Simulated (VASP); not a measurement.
# Sc2MnSe4 with PBEsol + U: from relaxation to properties, part 3 of 10

How well does PBEsol + U reproduce what experiment finds for Sc2MnSe4? The cell is relaxed first, and properties follow on it. The start is a computed cell from the Materials Project.

VASP 6.6.1; PBEsol, DFT+U (Mn d 4 eV), spin-polarised from a ferromagnetic start; plane waves and PAW (Sc_sv, Mn_pv, Se).

Still holding for the runs below: The magnetic state follows from one typed start and may not be the lowest. Experiment finds antiferromagnetic order in this phase (below 2.04 K, arxiv:2204.00677), so this ferromagnetic run describes another state.

So far, gap on the k-mesh (eV): step 2 (relaxing cell and atoms (PBEsol + U)) 0.483.

## 3. Second relaxation

A relaxation keeps the plane waves of the cell it began with, so it is repeated from the new cell, on a basis made for it.

INCAR

```
SYSTEM = Sc2MnSe4
PREC = Accurate
ENCUT = 400
EDIFF = 1E-06
NELM = 100
ISMEAR = 0
SIGMA = 0.05
LREAL = .FALSE.
ALGO = Normal
GGA = PS
NBANDS = 85
ISPIN = 2
MAGMOM = 0 0 0 0 4 4 0 0 0 0 0 0 0 0
LDAU = .TRUE.
LDAUTYPE = 2
LDAUL = -1 2 -1
LDAUU = 0 4 0
LDAUJ = 0 0 0
LDAUPRINT = 1
LASPH = .TRUE.
LMAXMIX = 4
LORBIT = 11
LWAVE = .FALSE.
LCHARG = .FALSE.
KPAR = 8
IBRION = 2
NSW = 60
ISIF = 3
EDIFFG = -0.01
```

POSCAR

```
Sc2MnSe4
1.0
    0.0000000000      5.5341542878      5.5341542878
    5.5341542878      0.0000000000      5.5341542878
    5.5341542878      5.5341542878      0.0000000000
Sc Mn Se
4 2 8
Direct
    0.1250000000      0.1250000000      0.1250000000
    0.6250000000      0.1250000000      0.1250000000
    0.1250000000      0.6250000000      0.1250000000
    0.1250000000      0.1250000000      0.6250000000
    0.5000000000      0.5000000000      0.5000000000
    0.7500000000      0.7500000000      0.7500000000
    0.3676324758      0.8971025627      0.3676324758
    0.8823675242      0.8823675242      0.3528974373
    0.3528974373      0.8823675242      0.8823675242
    0.8823675242      0.8823675242      0.8823675242
    0.8971025627      0.3676324758      0.3676324758
    0.3676324758      0.3676324758      0.3676324758
    0.3676324758      0.3676324758      0.8971025627
    0.8823675242      0.3528974373      0.8823675242
```

KPOINTS

```
Automatic mesh
0
Gamma
4 4 4
0 0 0
```

The projector-augmented-wave data sets are Sc_sv, Mn_pv and Se (PBE family, release 64).

Command:

```sh
$ mpirun -np 8 vasp_std
```

Log:

```text
[banner, memory and clock lines left out]
running    8 mpi-ranks, on    1 nodes
 distrk:  each k-point on    1 cores,    8 groups
 distr:  one band on    1 cores,    1 groups

 POSCAR found type information on POSCAR ScMnSe
 POSCAR found :  3 types and      14 ions
 [... a notice as in an earlier step ...]

 [... a notice as in an earlier step ...]

 LDA part: xc-table for (Slater+PW92), standard interpolation
 POSCAR, INCAR and KPOINTS ok, starting setup
 FFT: planning ... GRIDC
 FFT: planning ... GRID_SOFT
 FFT: planning ... GRID
 WAVECAR not read
 entering main loop
       N       E                     dE             d eps       ncg     rms          rms(c)
DAV:   1     0.147423801381E+04    0.14742E+04   -0.45846E+04  2968   0.110E+03
DAV:   2     0.104521539343E+03   -0.13697E+04   -0.13206E+04  2728   0.412E+02
DAV:   3    -0.853153724331E+02   -0.18984E+03   -0.17800E+03  4382   0.149E+02
DAV:   4    -0.995022176779E+02   -0.14187E+02   -0.14074E+02  4392   0.486E+01
DAV:   5    -0.998415861941E+02   -0.33937E+00   -0.33851E+00  4464   0.934E+00    0.222E+01
DAV:   6    -0.915891220923E+02    0.82525E+01   -0.45672E+01  4163   0.366E+01    0.187E+01
DAV:   7    -0.920878503995E+02   -0.49873E+00   -0.68666E+00  4040   0.116E+01    0.110E+01
DAV:   8    -0.922544137303E+02   -0.16656E+00   -0.52092E-01  3912   0.301E+00    0.465E+00
DAV:   9    -0.922142899485E+02    0.40124E-01   -0.12432E-01  3632   0.132E+00    0.138E+00
DAV:  10    -0.922188140938E+02   -0.45241E-02   -0.27101E-02  3944   0.822E-01    0.388E-01
DAV:  11    -0.922192353659E+02   -0.42127E-03   -0.23583E-03  3840   0.248E-01    0.222E-01
DAV:  12    -0.922196255481E+02   -0.39018E-03   -0.11336E-03  3840   0.117E-01    0.112E-01
DAV:  13    -0.922197810897E+02   -0.15554E-03   -0.19784E-04  3712   0.557E-02    0.421E-02
DAV:  14    -0.922198192813E+02   -0.38192E-04   -0.39069E-05  3464   0.272E-02    0.268E-02
DAV:  15    -0.922198366107E+02   -0.17329E-04   -0.13204E-05  3096   0.149E-02    0.129E-02
DAV:  16    -0.922198397966E+02   -0.31860E-05   -0.23132E-06  2672   0.676E-03    0.401E-03
DAV:  17    -0.922198407119E+02   -0.91522E-06   -0.70942E-07  2184   0.405E-03
   1 F= -.92219841E+02 E0= -.92219841E+02  d E =-.922198E+02  mag=    10.0000
 curvature:   0.00 expect dE= 0.000E+00 dE for cont linesearch  0.000E+00
 trial: gam= 0.00000 g(F)=  0.455E-05 g(S)=  0.605E-05 ort = 0.000E+00 (trialstep = 0.100E+01)
 search vector abs. value=  0.106E-04
 reached required accuracy - stopping structural energy minimisation
```

Elapsed: 60 s, on 8 MPI ranks of Intel Xeon 6975P-C (Granite Rapids), shared host; peak memory 5 GiB.

From OUTCAR (step 3):

```text
  LATTYP: Found a face centered cubic cell.
 ALAT       =    11.0683085756

 Found      8 irreducible k-points:

   ENCUT  =  400.0 eV  29.40 Ry    5.42 a.u.  12.76 12.76 12.76*2*pi/ulx,y,z

   NELECT =     118.0000    total number of electrons

atom =   5  type =  2  l = 2

 onsite density matrix

spin component  1

  0.9351  0.0000 -0.0000 -0.0000  0.0000
  0.0000  0.9351  0.0000  0.0000  0.0000
 -0.0000  0.0000  0.9323  0.0000  0.0000
 -0.0000  0.0000  0.0000  0.9351  0.0000
  0.0000  0.0000  0.0000  0.0000  0.9323

spin component  2

  0.0598 -0.0000  0.0000  0.0000 -0.0000
 -0.0000  0.0598 -0.0000 -0.0000 -0.0000
  0.0000 -0.0000  0.0204 -0.0000 -0.0000
  0.0000 -0.0000 -0.0000  0.0598 -0.0000
 -0.0000 -0.0000 -0.0000 -0.0000  0.0204

 occupancies and eigenvectors

  o =  0.0204  v =  0.0000  0.0000  0.0000  0.0000  0.0000  0.0000  0.0000  0.0018  0.0000  1.0000      0.0000  0.0000  0.0000  0.0000  0.0000  0.0000  0.0000  0.0000  0.0000  0.0000
  o =  0.0204  v =  0.0000  0.0000  0.0000  0.0000  0.0000  0.0000 -0.0000  1.0000  0.0000 -0.0018      0.0000  0.0000  0.0000  0.0000  0.0000  0.0000  0.0000  0.0000  0.0000  0.0000
  o =  0.0598  v =  0.0000  0.0000  0.0000  0.0000  0.0000  0.0000 -0.9999 -0.0000 -0.0133 -0.0000      0.0000  0.0000  0.0000  0.0000  0.0000  0.0000  0.0000  0.0000  0.0000  0.0000
  o =  0.0598  v =  0.0000  0.0000  0.0000  0.0000  0.0000  0.0000  0.0133 -0.0000 -0.9999 -0.0000      0.0000  0.0000  0.0000  0.0000  0.0000  0.0000  0.0000  0.0000  0.0000  0.0000
  o =  0.0598  v =  0.0000  0.0000  0.0000  0.0000  0.0000  1.0000  0.0000  0.0000  0.0000  0.0000      0.0000  0.0000  0.0000  0.0000  0.0000  0.0000  0.0000  0.0000  0.0000  0.0000
  o =  0.9323  v =  0.0000 -0.0000  0.9934  0.0000  0.1150  0.0000  0.0000  0.0000  0.0000  0.0000      0.0000  0.0000  0.0000  0.0000  0.0000  0.0000  0.0000  0.0000  0.0000  0.0000
  o =  0.9323  v =  0.0000 -0.0000  0.1150  0.0000 -0.9934  0.0000  0.0000  0.0000  0.0000  0.0000      0.0000  0.0000  0.0000  0.0000  0.0000  0.0000  0.0000  0.0000  0.0000  0.0000
  o =  0.9351  v =  1.0000  0.0000  0.0000  0.0000  0.0000  0.0000  0.0000  0.0000  0.0000  0.0000      0.0000  0.0000  0.0000  0.0000  0.0000  0.0000  0.0000  0.0000  0.0000  0.0000
  o =  0.9351  v =  0.0000 -0.5968 -0.0000 -0.8024 -0.0000  0.0000  0.0000  0.0000  0.0000  0.0000      0.0000  0.0000  0.0000  0.0000  0.0000  0.0000  0.0000  0.0000  0.0000  0.0000
  o =  0.9351  v =  0.0000 -0.8024 -0.0000  0.5968  0.0000  0.0000  0.0000  0.0000  0.0000  0.0000      0.0000  0.0000  0.0000  0.0000  0.0000  0.0000  0.0000  0.0000  0.0000  0.0000

atom =   6  type =  2  l = 2

 onsite density matrix

spin component  1

  0.9351 -0.0000  0.0000 -0.0000  0.0000
 -0.0000  0.9351 -0.0000 -0.0000  0.0000
  0.0000 -0.0000  0.9323 -0.0000 -0.0000
 -0.0000 -0.0000 -0.0000  0.9351 -0.0000
  0.0000  0.0000 -0.0000 -0.0000  0.9323

spin component  2

  0.0598  0.0000 -0.0000  0.0000 -0.0000
  0.0000  0.0598 -0.0000  0.0000 -0.0000
 -0.0000 -0.0000  0.0204  0.0000  0.0000
  0.0000  0.0000  0.0000  0.0598  0.0000
 -0.0000 -0.0000  0.0000  0.0000  0.0204

 occupancies and eigenvectors

  o =  0.0204  v =  0.0000  0.0000  0.0000  0.0000  0.0000  0.0000  0.0000 -0.0437  0.0000  0.9990      0.0000  0.0000  0.0000  0.0000  0.0000  0.0000  0.0000  0.0000  0.0000  0.0000
  o =  0.0204  v =  0.0000  0.0000  0.0000  0.0000  0.0000  0.0000 -0.0000 -0.9990 -0.0000 -0.0437      0.0000  0.0000  0.0000  0.0000  0.0000  0.0000  0.0000  0.0000  0.0000  0.0000
  o =  0.0598  v =  0.0000  0.0000  0.0000  0.0000  0.0000  0.0000 -1.0000 -0.0000 -0.0072  0.0000      0.0000  0.0000  0.0000  0.0000  0.0000  0.0000  0.0000  0.0000  0.0000  0.0000
  o =  0.0598  v =  0.0000  0.0000  0.0000  0.0000  0.0000  0.0000 -0.0072 -0.0000  1.0000 -0.0000      0.0000  0.0000  0.0000  0.0000  0.0000  0.0000  0.0000  0.0000  0.0000  0.0000
  o =  0.0598  v =  0.0000  0.0000  0.0000  0.0000  0.0000  1.0000  0.0000  0.0000  0.0000  0.0000      0.0000  0.0000  0.0000  0.0000  0.0000  0.0000  0.0000  0.0000  0.0000  0.0000
  o =  0.9323  v =  0.0000  0.0000 -0.9996  0.0000 -0.0293  0.0000  0.0000  0.0000  0.0000  0.0000      0.0000  0.0000  0.0000  0.0000  0.0000  0.0000  0.0000  0.0000  0.0000  0.0000
  o =  0.9323  v =  0.0000 -0.0000 -0.0293 -0.0000  0.9996  0.0000  0.0000  0.0000  0.0000  0.0000      0.0000  0.0000  0.0000  0.0000  0.0000  0.0000  0.0000  0.0000  0.0000  0.0000
  o =  0.9351  v =  0.0000 -0.0285 -0.0000 -0.9996 -0.0000  0.0000  0.0000  0.0000  0.0000  0.0000      0.0000  0.0000  0.0000  0.0000  0.0000  0.0000  0.0000  0.0000  0.0000  0.0000
  o =  0.9351  v =  1.0000  0.0000  0.0000  0.0000  0.0000  0.0000  0.0000  0.0000  0.0000  0.0000      0.0000  0.0000  0.0000  0.0000  0.0000  0.0000  0.0000  0.0000  0.0000  0.0000
  o =  0.9351  v =  0.0000  0.9996  0.0000 -0.0285  0.0000  0.0000  0.0000  0.0000  0.0000  0.0000      0.0000  0.0000  0.0000  0.0000  0.0000  0.0000  0.0000  0.0000  0.0000  0.0000

 E-fermi :   3.3732

 spin component 1
 k-point     1 :       0.0000    0.0000    0.0000
  band No.  band energies     occupation
    ...
     60       1.7499      1.00000
     61       1.7499      1.00000
     62       3.1331      1.00000
     63       3.1331      1.00000
     64       3.1331      1.00000
     65       3.6160      0.00000
     66       4.1050      0.00000
     67       4.1050      0.00000
     68       4.8985      0.00000
     69       4.8985      0.00000
    ...

 k-point     2 :       0.2500    0.0000    0.0000
  band No.  band energies     occupation
    ...
     60       1.8160      1.00000
     61       1.9337      1.00000
     62       2.0601      1.00000
     63       2.9258      1.00000
     64       2.9258      1.00000
     65       4.0921      0.00000
     66       4.4037      0.00000
     67       4.4037      0.00000
     68       5.0285      0.00000
     69       5.0376      0.00000
    ...

 k-point     3 :       0.5000    0.0000    0.0000
  band No.  band energies     occupation
    ...
     60       2.0738      1.00000
     61       2.1166      1.00000
     62       2.1166      1.00000
     63       2.6306      1.00000
     64       2.6306      1.00000
     65       4.6427      0.00000
     66       4.6427      0.00000
     67       4.6658      0.00000
     68       4.8108      0.00000
     69       5.2288      0.00000
    ...

 k-point     4 :       0.2500    0.2500    0.0000
  band No.  band energies     occupation
    ...
     60       1.8151      1.00000
     61       1.8151      1.00000
     62       2.1202      1.00000
     63       2.6944      1.00000
     64       2.6944      1.00000
     65       4.0887      0.00000
     66       4.5760      0.00000
     67       4.5862      0.00000
     68       4.7630      0.00000
     69       5.2535      0.00000
    ...

  Total       -0.0241931     -0.0241931     -0.0241931      0.0000000     -0.0000000      0.0000000
  in kB       -0.1143452     -0.1143452     -0.1143452      0.0000000     -0.0000000      0.0000000
  external PRESSURE =      -0.1143452 kB  Pullay stress =       0.0000000 kB

  energy-cutoff  :      400.00
  volume of cell :      338.99
      direct lattice vectors                 reciprocal lattice vectors
     0.000000000  5.534154288  5.534154288    -0.090348041  0.090348041  0.090348041
     5.534154288  0.000000000  5.534154288     0.090348041 -0.090348041  0.090348041
     5.534154288  5.534154288  0.000000000     0.090348041  0.090348041 -0.090348041

 POSITION                                       TOTAL-FORCE (eV/Angst)
 -----------------------------------------------------------------------------------
      1.38354      1.38354      1.38354        -0.000000     -0.000000     -0.000000
      1.38354      4.15062      4.15062        -0.000000     -0.000000     -0.000000
      4.15062      1.38354      4.15062        -0.000000     -0.000000     -0.000000
      4.15062      4.15062      1.38354        -0.000000     -0.000000     -0.000000
      5.53415      5.53415      5.53415        -0.000000     -0.000000     -0.000000
      8.30123      8.30123      8.30123        -0.000000     -0.000000     -0.000000
      6.99924      4.06907      6.99924        -0.001982      0.001982     -0.001982
      6.83615      6.83615      9.76632         0.001982      0.001982     -0.001982
      9.76632      6.83615      6.83615        -0.001982      0.001982      0.001982
      9.76632      9.76632      9.76632        -0.001982     -0.001982     -0.001982
      4.06907      6.99924      6.99924         0.001982     -0.001982     -0.001982
      4.06907      4.06907      4.06907         0.001982      0.001982      0.001982
      6.99924      6.99924      4.06907        -0.001982     -0.001982      0.001982
      6.83615      9.76632      6.83615         0.001982     -0.001982      0.001982
 -----------------------------------------------------------------------------------
    total drift:                                0.000000      0.000000      0.000000

  FREE ENERGIE OF THE ION-ELECTRON SYSTEM (eV)
  ---------------------------------------------------
  free  energy   TOTEN  =       -92.2198407119 eV

  energy  without entropy=      -92.2198407119  energy(sigma->0) =      -92.21984071

 total charge
# of ion       s       p       d       tot
------------------------------------------
    1        2.194   6.167   0.987   9.348
    2        2.194   6.167   0.987   9.348
    3        2.194   6.167   0.987   9.348
    4        2.194   6.167   0.987   9.348
    5        0.265   6.193   4.873  11.331
    6        0.265   6.193   4.873  11.331
    7        1.439   2.472   0.018   3.929
    8        1.439   2.472   0.018   3.929
    9        1.439   2.472   0.018   3.929
   10        1.439   2.472   0.018   3.929
   11        1.439   2.472   0.018   3.929
   12        1.439   2.472   0.018   3.929
   13        1.439   2.472   0.018   3.929
   14        1.439   2.472   0.018   3.929
--------------------------------------------------
tot         20.818  56.830  13.839  91.487

[... 7 parts as in an earlier step ...]

[... 10 further parts left out ...]
```

Little changed from the start: no atom moved by 0.005 Å and no cell edge by 0.1 %.

Numbers from this step:

| Property | Result |
| --- | --- |
| free energy (TOTEN) | -92.2198 eV |
| Fermi energy | 3.373 eV |
| pressure | -0.01143 GPa |
| SCF cycles over all ionic steps | 17 |
| gap on the k-mesh | 0.4829 eV |
| least direct gap on the k-mesh | 0.4829 eV |

It ends with a largest force of 0.003 eV/Å and a pressure of -0.01 GPa. The volume moved by under 0.01 %: the run met its threshold at the first step.

[end of part 3 of 10]

[Lines on the potential files, build, host, timing and source positions are cut from VASP's logs without a mark.]

[Logs are printed without paths, hosts, clocks, repeated set-up lines and the standing remarks that a program may print on its own settings, such as how far it seeks lower states.]

[Hosts, paths, dates, database ids (printed as entryN), source tags and the programs' standing remarks are cut or masked in the printed files.]

[A measured line is paired with the nearest computed mode of its activity, which favours agreement.]

[In band tables of VASP the shares of atoms and orbitals are scaled to a sum of 1 inside the atoms' spheres.]
